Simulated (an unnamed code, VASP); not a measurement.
# ZnCu: VASP beside the unnamed code

One calculation is typed for both programs; each brings its own data sets. How far apart do they land? The cell is taken from a series of runs on this material, whose earlier steps may have relaxed, scaled, displaced or heated it; both programs get it as it stands.

Calculated with the unnamed code; plane waves, with VASP 6.6.1 beside it; PBEsol.

## 1. Starting point

It takes space group Pm-3m (No. 221, cubic). Conventional cell: a = 2.923 Å, b = 2.923 Å, c = 2.923 Å, α = 90.00°, β = 90.00°, γ = 90.00°. Zn has 8 Cu at 2.53 Å nearest. Cu has 8 Zn at 2.53 Å nearest. Farther neighbours are not listed.

## 2. The unnamed code: zone-centre phonons, PBEsol

The unnamed code runs on its default PAW (the set named soft_2) files.

Second derivatives magnify differences that forces hide, and they need a tight electronic threshold.

Contents of input.yaml:

```yaml
crystal:
  lattice:
    - [2.9226490413, 0.0, 0.0]
    - [0.0, 2.9226490413, 0.0]
    - [0.0, 0.0, 2.9226490413]
  atoms:
    - { symbol: Zn, position: [0.5, 0.5, 0.5] }
    - { symbol: Cu, position: [0.0, 0.0, 0.0] }
kpoints:
  mp_grid: { grid: [16, 16, 16] }
hamiltonian:
  xc: pbesol
scf:
  occupations: { method: methfessel_paxton, width: 0.2 }
output:
  eigenvalues: true
phonons:
  method: dfpt
  qmesh: [4, 4, 4]
  temperatures: { t_max: 1000, t_step: 50 }
  qpath:
    path:
      - [[0.0, 0.0, 0.0], [0.0, 0.5, 0.0], [0.5, 0.5, 0.0], [0.0, 0.0, 0.0], [0.5, 0.5, 0.5], [0.0, 0.5, 0.0]]
      - [[0.5, 0.5, 0.5], [0.5, 0.5, 0.0]]
    npoints: 10
```

On the command line:

```console
$ dft run input.yaml --threads 4 --pin off --max-ram 8192MiB --backend cpu --events-out ev --progress --plain --runs-dir out
```

Numbers of over 12 decimals in the logs are rounded to 6 here.

Log:

```text
Engine: dft, aarch64-unknown-linux-gnu
Pseudopotentials: kind: paw
Pseudopotential: Zn, paw, valence charge 12, recommended cutoff 420 eV (normal), Zn.paw
Pseudopotential: Cu, paw, valence charge 19, recommended cutoff 420 eV (normal), Cu.paw
Functional definition: PBEsol
  exchange = pbesol_x
  correlation = pbesol_c
Crystal: 2 atoms, lattice volume = 24.965 Å³
Basis set: ecut = 420 eV, 461 PW (Γ), exchange–correlation on 40×40×40 points (8 copies of the dense FFT grid, shifted against one another)
Bands: 20, of which v1, the nominal top of the filled ones, is band 16 counted from 1 (15 counted from 0)
Symmetry: 48 space group operations
k-points: 165 of 4096
Non-local potential: Zn, projectors of the file, l = 0: 2, l = 1: 2, l = 2: 3, l = 3: 1
Non-local potential: Cu, projectors of the file, l = 0: 3, l = 1: 2, l = 2: 3, l = 3: 1
PAW form: soft (Blöchl's): semilocal exchange-correlation on the pseudo side does not see the compensation charge
PAW frozen core: Zn, regenerated for the run's functional, and the local potential with it (the file was generated under x = pbe(κ = 0.804, μ = 0.219515), c = pbe(β = 0.066725))
PAW frozen core: Cu, regenerated for the run's functional, and the local potential with it (the file was generated under x = pbe(κ = 0.804, μ = 0.219515), c = pbe(β = 0.066725))
PAW one-centre angular grid: Zn, 590 points (default); XC on 64 Gauss nodes
PAW one-centre angular grid: Cu, 590 points (default); XC on 64 Gauss nodes
Initial density: superposition of atomic densities (neutral atoms: chi_scale 0, normalization atom), corrected by the library's trained network
Initial wavefunctions: pseudopotential atomic-orbital guess
Functional: x = pbesol(κ = 0.804, μ = 0.123457), c = pbesol(β = 0.046)
SCF iter   1: F=—  HF=-9869.885284 eV  |F-HF|=—  |Δ(HF+E_count)|=         —  Δρ=1.39e-2  dr2=2.59e-2  ethr=1.77e-3  ⟨swp⟩=5.0  Hψ=13712  notcnv=0
preconditioner: auto → none  [metal: Δε(μ)=0.034 eV  Ē_g=12.856 eV  σ=0.200 eV  W_gap=0.14  n_scr=6 (ndim 8)  ℏωp=35.6 eV  f_vac=0.000  D(μ)=0.59/eV (n_scr^D=0)  sad-step TF]
SCF iter   2: F=—  HF=-9869.880211 eV  |F-HF|=—  |Δ(HF+E_count)|=   5.07e-3  S|Δr|=    0.00e0  Δρ=2.92e-3  dr2=1.36e-3  ethr=8.36e-5  ⟨swp⟩=2.1  Hψ=5654  notcnv=0
SCF iter   3: F=—  HF=-9869.879898 eV  |F-HF|=—  |Δ(HF+E_count)|=   3.13e-4  S|Δr|=    0.00e0  Δρ=9.90e-4  dr2=1.38e-4  ethr=4.40e-6  ⟨swp⟩=1.2  Hψ=3322  notcnv=0  defer=2
SCF iter   4: F=—  HF=-9869.879850 eV  |F-HF|=—  |Δ(HF+E_count)|=   4.81e-5  S|Δr|=    0.00e0  Δρ=2.14e-4  dr2=6.12e-6  ethr=4.45e-7  ⟨swp⟩=2.1  Hψ=4875  notcnv=0  defer=7
SCF iter   5: F=—  HF=-9869.879840 eV  |F-HF|=—  |Δ(HF+E_count)|=   1.04e-5  S|Δr|=    0.00e0  Δρ=4.60e-5  dr2=2.29e-7  ethr=1.97e-8  ⟨swp⟩=2.0  Hψ=5057  notcnv=0  defer=7
SCF iter   6: F=—  HF=-9869.879840 eV  |F-HF|=—  |Δ(HF+E_count)|=   5.59e-7  S|Δr|=    0.00e0  Δρ=4.66e-6  dr2=2.04e-9  ethr=7.40e-10  ⟨swp⟩=2.0  Hψ=5347  notcnv=0  defer=7
SCF iter   7: F=—  HF=-9869.879840 eV  |F-HF|=—  |Δ(HF+E_count)|=   5.09e-9  S|Δr|=    0.00e0  Δρ=9.68e-7  dr2=1.31e-10  ethr=6.59e-12  ⟨swp⟩=2.0  Hψ=5626  notcnv=0  defer=7
SCF iter   8: F=-9869.879840 eV  HF=-9869.879840 eV  |F-HF|=1.82e-12  |Δ(HF+E_count)|=  7.82e-11  S|Δr|=    0.00e0  Δρ=3.81e-8  dr2=1.20e-13  ethr=1.00e-12  ⟨swp⟩=7.0  Hψ=16256  notcnv=0
SCF 1 converged in 8 iterations: F = -9869.879840 eV  dr2 = 1.20e-13
  greatest PAW one-centre occupation: 1.000 electrons in one spin orbital (limit 2), on the Cu atom at site 1 (counted from 0), in its partial waves of l = 0
phonons: the bands overlap, so this run is a metal and interpolates without the dipole-dipole term. If the crystal is really an insulator or semiconductor, its LO-TO splitting is missing
NSCF: frozen V_eff on 165 k-points
NSCF: frozen V_eff on 405 k-points
DFPT response loops at q = (0, 0, 0) (fractional): preconditioner auto → Kerker (q_TF=auto, 2.829 Å⁻¹) (partly filled bands, converged f_vac=0.000); β = 1.00, the filter's whole step (`scf.mixing.beta` (0.50) is not read by the response loops under this deck's `scf.mixing.preconditioner`; to damp them name `kerker` or `kerker_dos`, under which they read `scf.mixing.beta`, and type it under 1.00, their step now; both keys bind the ground state too); Broyden in place of MSR1
NSCF: frozen V_eff on 2592 k-points
DFPT response loops at q = (0, 0, 0.25) (fractional): mixed as the last ones told, above
NSCF: frozen V_eff on 1458 k-points
DFPT response loops at q = (0, 0, -0.5) (fractional): mixed as the last ones told, above
NSCF: frozen V_eff on 4608 k-points
DFPT response loops at q = (0, 0.25, 0.25) (fractional): mixed as the last ones told, above
NSCF: frozen V_eff on 2592 k-points
DFPT response loops at q = (0, 0.25, -0.5) (fractional): mixed as the last ones told, above
NSCF: frozen V_eff on 1458 k-points
DFPT response loops at q = (0, -0.5, -0.5) (fractional): mixed as the last ones told, above
NSCF: frozen V_eff on 4352 k-points
DFPT response loops at q = (0.25, 0.25, 0.25) (fractional): mixed as the last ones told, above
NSCF: frozen V_eff on 4608 k-points
DFPT response loops at q = (0.25, 0.25, -0.5) (fractional): mixed as the last ones told, above
NSCF: frozen V_eff on 2592 k-points
DFPT response loops at q = (0.25, -0.5, -0.5) (fractional): mixed as the last ones told, above
NSCF: frozen V_eff on 810 k-points
DFPT response loops at q = (-0.5, -0.5, -0.5) (fractional): mixed as the last ones told, above
SCF converged after 8 iterations
Stability not checked: this state was not tested for a lower state beside it, because cold or Methfessel-Paxton smearing, or corrected tetrahedra, fill the levels in a way that the test cannot read (fill_not_monotonic; see scf.lower_state_search)
Free energy (F): -9869.879840 eV
Harris-Foulkes:  -9869.879840 eV  (|F-HF|=1.82e-12)
Internal energy: -9869.878582 eV  (E = F + TS)
E sigma→0 (E₀):  -9869.879526 eV
Entropy (-TS):   -0.001258 eV (-0.629 meV/atom)
Fermi energy:    14.750038 eV
--- Per-component energies (eV) ---
  E_band       = -310.152124
  E_kinetic    = 432.483113
  E_local      = -5736.413859  (includes V_loc(G=0)·N_el)
  E_nonlocal   = 1003.872001
  E_hartree    = 2500.450799
  E_xc         = -226.139300
  E_vxc        = -169.755761  (∫ρ·V_xc dr)
  E_paw        = -3414.561424  (= ΣΔE_a)
  E_vpaw       = -841.239095  (= ΣTr[D̂ρ^β])
  E_aug_tail   = -0.000102  (compensation charges beyond the density's cutoff)
  E_ewald      = -4430.573368
  E_core_change = 1.003557  (= ΣΔE_core)
  E_smearing   = -0.001258  (= −TS)
  E_closure    = 0.000000  (closes the sum)
  Σ components = -9869.879840   (vs F -9869.879840, Δ=0.00e0)
--- Band table (eV; the first three rows and the last of 165) ---
  k-point 0: bands = [... 12 lower, 12.0185, 12.0185, 12.0185, 20.9850, 20.9850, 20.9850, 26.1379, 26.1379]
  k-point 1: bands = [... 12 lower, 11.9926, 11.9926, 12.0153, 20.2884, 21.0963, 21.0963, 26.1744, 26.5564]
  k-point 2: bands = [... 12 lower, 11.9208, 11.9208, 12.0061, 18.8373, 21.4240, 21.4240, 26.2852, 26.8909]
  k-point 164: bands = [... 12 lower, 12.2873, 12.2873, 18.7386, 19.1066, 19.1066, 19.1066, 19.3471, 19.3471]
--- Phonons (Γ-DFPT): 2 representative perturbations + reference (Σ response iterations 8) ---
  ASR residual: 8.055e-6 → 0.000e0 eV/Å²; symmetrization residual: 2.779e-6 eV/Å²
  ASR residual per site (eV/Å²): 8.06e-6 7.10e-6
  Γ frequencies (cm⁻¹): 0.00 0.00 0.00 203.53 203.53 203.53
--- Phonons (arbitrary-q DFPT): 10 irreducible q on the 4×4×4 mesh ---
  q = [0.0000, 0.0000, 0.0000] (star 1, of the zone-centre solve; hermiticity 1.13e-6, symmetrization 1.63e-12): -0.00 0.00 0.00 203.53 203.53 203.53
  q = [0.0000, 0.0000, 0.2500] (star 6, 4 solved perturbations in 4032 linear systems a pass and spin channel, the states on 1296 of 4096 k-point pairs; hermiticity 1.13e-6, symmetrization 2.62e-12): 86.48 86.48 100.60 188.54 188.54 198.33
  q = [0.0000, 0.0000, -0.5000] (star 3, 4 solved perturbations in 2268 linear systems a pass and spin channel, the states on 729 of 4096 k-point pairs; hermiticity 5.01e-9, symmetrization 2.51e-9): 146.42 146.42 147.38 147.38 155.12 178.06
  q = [0.0000, 0.2500, 0.2500] (star 12, 4 solved perturbations in 7056 linear systems a pass and spin channel, the states on 2304 of 4096 k-point pairs; hermiticity 1.22e-6, symmetrization 4.49e-13): 18.61 115.02 143.16 171.03 177.43 216.97
  q = [0.0000, 0.2500, -0.5000] (star 12, 6 solved perturbations on 1296 of 4096 k-point pairs; hermiticity 1.53e-6, symmetrization 1.98e-9): 78.17 78.29 149.66 151.87 206.85 213.81
  q = [0.0000, -0.5000, -0.5000] (star 3, 4 solved perturbations in 2268 linear systems a pass and spin channel, the states on 729 of 4096 k-point pairs; hermiticity 3.71e-7, symmetrization 2.04e-11): 20.82 20.82 153.99 162.60 228.51 228.51
  q = [0.2500, 0.2500, 0.2500] (star 8, 2 solved perturbations on 2176 of 4096 k-point pairs; hermiticity 4.50e-7, symmetrization 2.02e-12): 75.98 75.98 121.18 193.42 198.23 198.23
  q = [0.2500, 0.2500, -0.5000] (star 12, 4 solved perturbations in 7056 linear systems a pass and spin channel, the states on 2304 of 4096 k-point pairs; hermiticity 6.44e-7, symmetrization 1.48e-9): 75.69 85.69 135.24 154.28 205.11 212.38
  q = [0.2500, -0.5000, -0.5000] (star 6, 4 solved perturbations in 4032 linear systems a pass and spin channel, the states on 1296 of 4096 k-point pairs; hermiticity 6.12e-7, symmetrization 7.48e-9): 74.86 74.86 142.98 155.82 208.22 208.22
  q = [-0.5000, -0.5000, -0.5000] (star 1, 2 solved perturbations on 405 of 4096 k-point pairs; hermiticity 3.12e-10, symmetrization 1.56e-10): 142.74 142.74 142.74 167.63 167.63 167.63
  sum rule: each row above includes the acoustic sum rule's correction from the zone centre's row sums; it moved no ω² by more than (0.18 cm⁻¹)²
  mesh force constants: q→R imaginary residual 3.80e-18; ASR residual 8.055e-6 → 0.000e0 eV/Å²; symmetrization residual 7.105e-15 eV/Å²
  interpolated dispersion: 62 rows × 6 modes
  density of states and harmonic sums: on the 24×24×24 q-mesh, interpolated from the force constants of a 4×4×4 supercell (no non-analytic term)
  largest difference from the sums on the solved wave vectors: F 5.83e-3 eV, S 9.77e-6 and C_V 3.95e-6 eV/K
  zero-point energy: 0.053420 eV/cell   skipped modes (ω ≤ 0): 4, of them read as no rigid motion or as one in doubt: 1 (8.681e-4 modes/cell left out, lowest -2.21 cm⁻¹)   left out of the sums: 1.81e-4 of the cell's modes: C_V's classical limit lies that fraction below 3 k_B per atom; for a crystal, a wire or a layer, F and S can be off by more, and a phonons.interpolated_qmesh denser along its periods is the remedy for the sampling
```

Elapsed: 14 min, on 4 threads of Arm Neoverse N1, shared host; peak memory 3.2 GiB.

The column dr2 measures how far the density is from self-consistency, as an energy; F and HF (Harris–Foulkes) agree once it is small.

[end of part 1 of 2]

[Lines on the potential files, build, host, timing and source positions are cut from VASP's logs without a mark.]

[Logs are printed without paths, hosts, clocks, repeated set-up lines and the standing remarks that a program may print on its own settings, such as how far it seeks lower states.]

[Hosts, paths, dates, database ids (printed as entryN), source tags and the programs' standing remarks are cut or masked in the printed files.]

[VASP runs that did not converge can be left out without a line of their own.]
